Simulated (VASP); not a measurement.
A run of VASP 6.6.1 is set up as follows.

The input INCAR:

```
SYSTEM = H4BrN
  PREC = Accurate
  ENCUT = 600
  EDIFF = 1E-6
  ISMEAR = 0
  SIGMA = 0.02
  LREAL = .FALSE.
  LASPH = .TRUE.
  NELM = 100
  ALGO = Normal
  ISIF = 3
  LWAVE = .FALSE.
  LCHARG = .FALSE.
  GGA = PE
  IVDW = 12
  IBRION = 2
  NSW = 100
  EDIFFG = -0.005
```

KPOINTS

```
Automatic mesh
0
G
  6 6 6
  0 0 0
```

File POSCAR:

```
H4BrN
1.0
    4.0000000000      0.0000000000      0.0000000000
    0.0000000000      4.0000000000      0.0000000000
    0.0000000000      0.0000000000      4.0000000000
H Br N
4 1 1
Direct
    0.1480000000      0.1480000000      0.1480000000
    0.1480000000      0.8520000000      0.8520000000
    0.8520000000      0.8520000000      0.1480000000
    0.8520000000      0.1480000000      0.8520000000
    0.5000000000      0.5000000000      0.5000000000
    0.0000000000      0.0000000000      0.0000000000
```

Potentials or basis: VASP PAW PBE potentials, release 64 (H, Br, N).

The run is started by

```console
$ cat potpaw_PBE.64/H/POTCAR potpaw_PBE.64/Br/POTCAR potpaw_PBE.64/N/POTCAR > POTCAR
$ mpirun -np 1 vasp_std > vasp.out
```

(1) What does it give for the dispersion energy per atom?

(2) Predict the space group after relaxing (to 0.05 Å).

(3) What does it give for the relaxed cell?

Answers

(1) -0.085 eV.

(2) P-43m (No. 215).

(3) a = 3.982 Å, b = 3.982 Å, c = 3.982 Å, α = 90.00°, β = 90.00°, γ = 90.00°.

Run time: the PBE+D3(BJ) cell relaxation behind this (6 atoms in its input) took 71 s (wall time) on one MPI rank of Intel Xeon Platinum 8488C (Sapphire Rapids). The host was shared with other jobs, which can slow a run.
